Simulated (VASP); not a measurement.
# Ba2Bi3 (Immm) in VASP: single point with PBE

Aim: the single point of Ba2Bi3 with PBE.

Program: VASP 6.6.1. These are calculated values, not measurements. Logs are shortened: lines on timing, memory, paths and dates and some standing lists are left out, and cuts for length are marked.

### Step 1. Starting point

It takes space group Immm (No. 71, orthorhombic). The conventional cell has a = 4.806 Å, b = 8.032 Å, c = 10.291 Å, α = 90.00°, β = 90.00°, γ = 90.00°. Ba (site symmetry mm2) is surrounded by 8 Bi at 3.70 to 3.72 Å. Bi (site symmetry m2m) is surrounded by 3 Bi at 3.28 to 3.38 Å and 6 Ba at 3.70 to 3.71 Å. Bi (site symmetry mmm) is surrounded by 4 Bi at 3.38 Å and 4 Ba at 3.72 Å.

The cell comes from a database or a generator and needn't be the stable form of this composition.

### Step 2. Single point, PBE

File INCAR:

```
PREC = Accurate
ENCUT = 520
EDIFF = 1E-6
ISMEAR = 0
SIGMA = 0.1
LREAL = False
LASPH = True
NELM = 100
ALGO = Fast
ISIF = 2
LWAVE = False
LCHARG = False
GGA = PE
NBANDS = 40
```

File KPOINTS:

```
regular mesh
0
Gamma
  4 4 4
```

File POSCAR:

```
Ba2Bi3
1.0
   -2.4030575800      4.0159783400      5.1452550900
    2.4030575800     -4.0159783400      5.1452550900
    2.4030575800      4.0159783400     -5.1452550900
Ba Bi
2 3
Direct
    0.7240831300      0.2240831400      0.5000000000
    0.2759168700      0.7759168700      0.5000000000
    0.2955666500      0.5000000000      0.7955666200
    0.0000000000      0.0000000000      0.0000000000
    0.7044333800      0.5000000000      0.2044333700
```

Potentials or basis: VASP PAW PBE potentials, release 64 (Ba_sv, Bi_d).

Started as:

```
$ cat potpaw_PBE.64/Ba_sv/POTCAR potpaw_PBE.64/Bi_d/POTCAR > POTCAR
$ mpirun -np 1 vasp_std > vasp.out
```

OUTCAR:

```text
PREC = Accurate
   ENCUT = 520
   EDIFF = 1E-6
   ISMEAR = 0
   LREAL = False
   LASPH = True
   NELM = 100
   ISIF = 2
   GGA = PE

 ion  position               nearest neighbor table
   1  0.724  0.224  0.500-   5 3.70   3 3.70   3 3.71   3 3.71   5 3.71   5 3.71   4 3.72   4 3.72
                             2 4.61   2 4.71   2 4.71   2 4.71   2 4.71
   2  0.276  0.776  0.500-   3 3.70   5 3.70   3 3.71   5 3.71   5 3.71   3 3.71   4 3.72   4 3.72
                             1 4.61   1 4.71   1 4.71   1 4.71   1 4.71
   3  0.296  0.500  0.796-   5 3.28   4 3.38   4 3.38   2 3.70   1 3.70   1 3.71   1 3.71   2 3.71
                             2 3.71
   4  0.000  0.000  0.000-   5 3.38   3 3.38   5 3.38   3 3.38   1 3.72   1 3.72   2 3.72   2 3.72

   5  0.704  0.500  0.204-   3 3.28   4 3.38   4 3.38   2 3.70   1 3.70   1 3.71   2 3.71   2 3.71
                             1 3.71

  LATTYP: Found a body centered orthorhombic cell.
 ALAT       =     4.8061151600
 B/A-ratio  =     1.6711952196
 C/A-ratio  =     2.1411285076

  Lattice vectors:

 A1 = (  -2.4030575800,   4.0159783400,   5.1452550900)
 A2 = (   2.4030575800,  -4.0159783400,   5.1452550900)
 A3 = (   2.4030575800,   4.0159783400,  -5.1452550900)

Analysis of symmetry for initial positions (statically):
=====================================================================
 Subroutine PRICEL returns:
 Original cell was already a primitive cell.

 Routine SETGRP: Setting up the symmetry group for a
 body centered orthorhombic supercell.

 Subroutine GETGRP returns: Found  8 space group operations
 (whereof  8 operations were pure point group operations)
 out of a pool of  8 trial point group operations.

The static configuration has the point symmetry D_2h.

Analysis of symmetry for dynamics (positions and initial velocities):
=====================================================================
 Subroutine PRICEL returns:
 Original cell was already a primitive cell.

 Routine SETGRP: Setting up the symmetry group for a
 body centered orthorhombic supercell.

 Subroutine GETGRP returns: Found  8 space group operations
 (whereof  8 operations were pure point group operations)
 out of a pool of  8 trial point group operations.

The dynamic configuration has the point symmetry D_2h.

 Subroutine INISYM returns: Found  8 space group operations
 (whereof  8 operations are pure point group operations),
 and found     1 'primitive' translations

----------------------------------------------------------------------------------------

                                     Primitive cell

  volume of cell :     198.6198

  direct lattice vectors                    reciprocal lattice vectors
    -2.403057580  4.015978340  5.145255090     0.000000000  0.124502664  0.097176912
     2.403057580 -4.015978340  5.145255090     0.208068256  0.000000000  0.097176912
     2.403057580  4.015978340 -5.145255090     0.208068256  0.124502664  0.000000000

  length of vectors
     6.955315787  6.955315787  6.955315787     0.157937536  0.229642660  0.242473323

  position of ions in fractional coordinates (direct lattice)
     0.724083130  0.224083140  0.500000000
     0.275916870  0.775916870  0.500000000
     0.295566650  0.500000000  0.795566620
     0.000000000  0.000000000  0.000000000
     0.704433380  0.500000000  0.204433370

  ion indices of the primitive-cell ions
   primitive index   ion index
                 1           1
                 2           2
                 3           3
                 4           4
                 5           5

----------------------------------------------------------------------------------------

 KPOINTS: regular mesh

Automatic generation of k-mesh.
 Grid dimensions read from file:
 generate k-points for:    4    4    4

 Generating k-lattice:

  Cartesian coordinates                     Fractional coordinates (reciprocal lattice)
     0.000000000  0.031125666  0.024294228     0.250000000  0.000000000  0.000000000
     0.052017064  0.000000000  0.024294228     0.000000000  0.250000000  0.000000000
     0.052017064  0.031125666  0.000000000     0.000000000  0.000000000  0.250000000

  Length of vectors
     0.039484384  0.057410665  0.060618331

  Shift w.r.t. Gamma in fractional coordinates (k-lattice)
     0.000000000  0.000000000  0.000000000

 Subroutine IBZKPT returns following result:
 ===========================================

 Found     18 irreducible k-points:

 Following reciprocal coordinates:
            Coordinates               Weight
  0.000000  0.000000  0.000000      1.000000
  0.250000  0.000000  0.000000      4.000000
  0.500000  0.000000  0.000000      2.000000
  0.000000  0.250000  0.000000      4.000000
  0.250000  0.250000  0.000000      8.000000
  0.500000  0.250000 -0.000000      8.000000
[... 10 lines left out ...]
 -0.250000 -0.250000  0.250000      2.000000
  0.500000  0.500000  0.500000      1.000000
   k-points           NKPTS =     18   k-points in BZ     NKDIM =     18   number of bands    NBANDS=     40
   number of dos      NEDOS =    301   number of ions     NIONS =      5
   total plane-waves  NPLWV = 157464
   dimension x,y,z NGX =    54 NGY =   54 NGZ =   54
   dimension x,y,z NGXF=   108 NGYF=  108 NGZF=  108
   ions per type =               2   3
   NGX,Y,Z   is equivalent  to a cutoff of  12.91, 12.91, 12.91 a.u.
   NGXF,Y,Z  is equivalent  to a cutoff of  25.81, 25.81, 25.81 a.u.
 SYSTEM =  unknown system
   PREC   = accura    normal or accurate (medium, high low for compatibility)
   ISTART =      0    job   : 0-new  1-cont  2-samecut
   ICHARG =      2    charge: 1-file 2-atom 10-const
   ISPIN  =      1    spin polarized calculation?
   LNONCOLLINEAR =      F non collinear calculations
   LSORBIT =      F    spin-orbit coupling
   LASPH  =      T    aspherical Exc in radial PAW
   ENCUT  =  520.0 eV  38.22 Ry    6.18 a.u.  12.93 12.93 12.93*2*pi/ulx,y,z
   NELM   =    100;   NELMIN=  2; NELMDL= -5     # of ELM steps
   EDIFF  = 0.1E-05   stopping-criterion for ELM
   LREAL  =      F    real-space projection
   EDIFFG = 0.1E-04   stopping-criterion for IOM
   NSW    =      0    number of steps for IOM
   IBRION =     -1    ionic relax: 0-MD 1-quasi-New 2-CG
   NFREE  =      0    steps in history (QN), initial steepest desc. (CG)
   ISIF   =      2    stress and relaxation
   ISYM   =      2    0-nonsym 1-usesym 2-fastsym
   POTIM  = 0.5000    time-step for ionic-motion
   TEBEG  =    0.0;   TEEND  =   0.0 temperature during run
   PSTRESS=    0.0 pullay stress
   NELECT =      65.0000    total number of electrons
   NUPDOWN=      -1.0000    fix difference up-down
   EMIN   =  10.00;   EMAX   =-10.00  energy-range for DOS
   EFERMI =   0.00;   METHOD = LEGACY
   ISMEAR =     0;   SIGMA  =   0.10  broadening in eV -4-tet -1-fermi 0-gaus
   EFERMI_NEDOS =   21; number of points for ismear=-14 and -15
   IALGO  =     68    algorithm
   IMIX   =      4    mixing-type and parameters
     AMIX     =   0.40;   BMIX     =  1.00
     AMIX_MAG =   1.60;   BMIX_MAG =  1.00
  volume/ion in A,a.u.               =      39.72       268.07
  Fermi-wavevector in a.u.,A,eV,Ry     =   1.128163  2.131919 17.316835  1.272751
  Thomas-Fermi vector in A             =   2.264852
   LORBIT       =      0    0 simple, 1 ext, 2 COOP (PROOUT), +10 PAW based schemes
   GGA     = PE    functional components
   LHFCALC =     F    Hartree Fock is set to
   AEXX    =    0.0000 exact exchange contribution
   IVDW    =     0    specifies the selected vdW correction
   LEPSILON=     F    determine dielectric tensor
   LRPA    =     F    only Hartree local field effects (RPA)
 non-spin polarized calculation
 RMM-DIIS sequential band-by-band and
 Gauss-broadening in eV      SIGMA  =   0.10
  energy-cutoff  :      520.00
  volume of cell :      198.62
 maximum number of plane-waves:      5367
 NGX is ok and might be reduce to    54
   NGX = 25   NGY = 25   NGZ = 25

 number of electron      64.9999998 magnetization

 Free energy of the ion-electron system (eV)
  ---------------------------------------------------
  ext. energy  EPLUGINS =         0.00000000
  ---------------------------------------------------
  free energy    TOTEN  =       -19.34570987 eV

  energy without entropy =      -19.33239631  energy(sigma->0) =      -19.33905309

 E-fermi :   4.4093     XC(G=0):  -8.9761

 val. band max:        4.3953843540   @ k =   0.5000   0.0000   0.0000
 cond. band min:       4.4418739099   @ k =   0.2500  -0.2500   0.2500
 fundamental gap:      0.0464895559
 Fermi energy:         4.4093444214

 k-point     1 :       0.0000    0.0000    0.0000
  band No.  band energies     occupation
      1     -23.7068      2.00000
      2     -23.6870      2.00000
      3     -18.0529      2.00000
      4     -18.0290      2.00000
      5     -17.9096      2.00000
      6     -17.9081      2.00000
[... 32 lines left out ...]
     39       7.8184      0.00000
     40       8.2483      0.00000

 k-point     2 :       0.2500    0.0000    0.0000
  band No.  band energies     occupation
      1     -23.7040      2.00000
      2     -23.6896      2.00000
      3     -18.0549      2.00000
      4     -18.0278      2.00000
      5     -17.9096      2.00000
      6     -17.9082      2.00000
[... 32 lines left out ...]
     39       7.8229      0.00000
     40       8.1660      0.00000

 k-point     3 :       0.5000    0.0000    0.0000
  band No.  band energies     occupation
      1     -23.6989      2.00000
      2     -23.6943      2.00000
      3     -18.0569      2.00000
      4     -18.0265      2.00000
      5     -17.9095      2.00000
      6     -17.9084      2.00000
[... 595 lines left out ...]
  band No.  band energies     occupation
      1     -23.7040      2.00000
      2     -23.6892      2.00000
      3     -18.0529      2.00000
      4     -18.0288      2.00000
      5     -17.9096      2.00000
      6     -17.9081      2.00000
[... 32 lines left out ...]
     39       7.4919      0.00000
     40       8.1795      0.00000

 k-point    18 :       0.5000    0.5000    0.5000
  band No.  band energies     occupation
      1     -23.7005      2.00000
      2     -23.6920      2.00000
      3     -18.0529      2.00000
      4     -18.0286      2.00000
      5     -17.9095      2.00000
      6     -17.9081      2.00000
[... 32 lines left out ...]
     39       7.1824      0.00000
     40       7.3435      0.00000

------------------------ aborting loop because EDIFF is reached ----------------------------------------

  FORCE on cell =-STRESS in cart. coord.  units (eV):
  Direction    XX          YY          ZZ          XY          YZ          ZX
  --------------------------------------------------------------------------------------
  -------------------------------------------------------------------------------------
  Total        0.8094897     -0.0263547      0.1949351     -0.0000000      0.0000000      0.0000000
  in kB        6.5297935     -0.2125918      1.5724551     -0.0000000      0.0000000      0.0000000
  external PRESSURE =       2.6298856 kB  Pullay stress =       0.0000000 kB

 VOLUME and BASIS-vectors are now :
 -----------------------------------------------------------------------------
  energy-cutoff  :      520.00
  volume of cell :      198.62
      direct lattice vectors                 reciprocal lattice vectors
    -2.403057580  4.015978340  5.145255090     0.000000000  0.124502664  0.097176912
     2.403057580 -4.015978340  5.145255090     0.208068256  0.000000000  0.097176912
     2.403057580  4.015978340 -5.145255090     0.208068256  0.124502664  0.000000000

 POSITION                                       TOTAL-FORCE (eV/Angst)
 -----------------------------------------------------------------------------------
      0.00000      4.01598      2.30593         0.000000      0.000000     -0.024515
      2.40306      0.00000      2.83933         0.000000     -0.000000      0.024515
      2.40306      2.37398      0.00000        -0.000000     -0.023668      0.000000
      0.00000      0.00000      0.00000        -0.000000      0.000000      0.000000
     -0.00000      1.64200      5.14526        -0.000000      0.023668      0.000000
 -----------------------------------------------------------------------------------
    total drift:                                0.000085     -0.000052     -0.000243

  FREE ENERGIE OF THE ION-ELECTRON SYSTEM (eV)
  ---------------------------------------------------
  free  energy   TOTEN  =       -19.3457098689 eV

  energy  without entropy=      -19.3323963117  energy(sigma->0) =      -19.33905309
```

Wall time 3.5 min (1 thread of Intel Xeon 6975P-C (Granite Rapids), shared host); peak memory 0.45 GiB.

What came out:

```yaml
Free_energy: -19.3457 eV
Pressure: 0.3 GPa
Largest_force: 0.025 eV/Å
Band_gap_on_the_k_mesh: none (metal or under the smearing width)
```

Forces on the atoms (eV/Å):
```
Ba   0.000  0.000 -0.025
Ba   0.000  0.000  0.025
Bi   0.000 -0.024  0.000
Bi   0.000  0.000  0.000
Bi   0.000  0.024  0.000
```

Stress tensor (GPa, compression positive):
```
 0.65  0.00  0.00
 0.00 -0.02  0.00
 0.00  0.00  0.16
```

Caveat: the k mesh is coarse (spacing up to 0.38 Å⁻¹), so the values aren't converged; spin-orbit coupling is left out, which moves the levels of the heavy elements.
